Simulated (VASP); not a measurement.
Set up this calculation in VASP 6.6.1, as the native input.

```
Task                   : electric field gradients
Functional             : PBE
Potentials or basis    : VASP PAW PBE potentials, release 64 (Th, Te)
Cutoff                 : 520 eV
k mesh                 : 9 × 9 × 9
Occupations            : fermi-dirac, width 0.05 eV
Spin                   : no spin polarisation
Dipole correction      : no
Further INCAR settings : ALGO = Normal; EDIFF = 1e-08; NBANDS = 16
```

The structure of ThTe lies in POSCAR:

```
ThTe
1.0
    3.8270000000      0.0000000000      0.0000000000
    0.0000000000      3.8270000000      0.0000000000
    0.0000000000      0.0000000000      3.8270000000
Th Te
1 1
Direct
    0.0120689835      0.0120689835      0.0120689835
    0.5000000000      0.5000000000      0.5000000000
```

The cell isn't the ideal one: atom 1 (Th) moved by [0.046188, 0.046188, 0.046188] A, crystal datasets.

The input as run:

INCAR

```
SYSTEM = ThTe
PREC = Accurate ; ENCUT = 520
EDIFF = 1E-8 ; ISMEAR = -1
SIGMA = 0.05 ; LREAL = .FALSE.
LASPH = .TRUE. ; NELM = 100
ALGO = Normal ; ISIF = 2
LWAVE = .FALSE. ; LCHARG = .FALSE.
GGA = PE ; LEFG = .TRUE.
NBANDS = 16
```

KPOINTS

```
Automatic mesh
0
G
  9 9 9
  0 0 0
```

Potentials or basis: VASP PAW PBE potentials, release 64 (Th, Te).

The run is started by

```sh
$ cat potpaw_PBE.64/Th/POTCAR potpaw_PBE.64/Te/POTCAR > POTCAR
$ mpirun -np 1 vasp_std > vasp.out
```

Results of the run:

The pressure is 2.1 GPa, the largest force is 0.360 eV/Å and the band gap on the k mesh is none (metal or under the smearing width).

Caveat: spin-orbit coupling is left out, which moves the levels of the heavy elements.

It took 60 s on 1 thread of Intel(R) Xeon(R) Platinum 8488C (Sapphire Rapids), with other jobs on the host, peak memory 0.23 GiB.
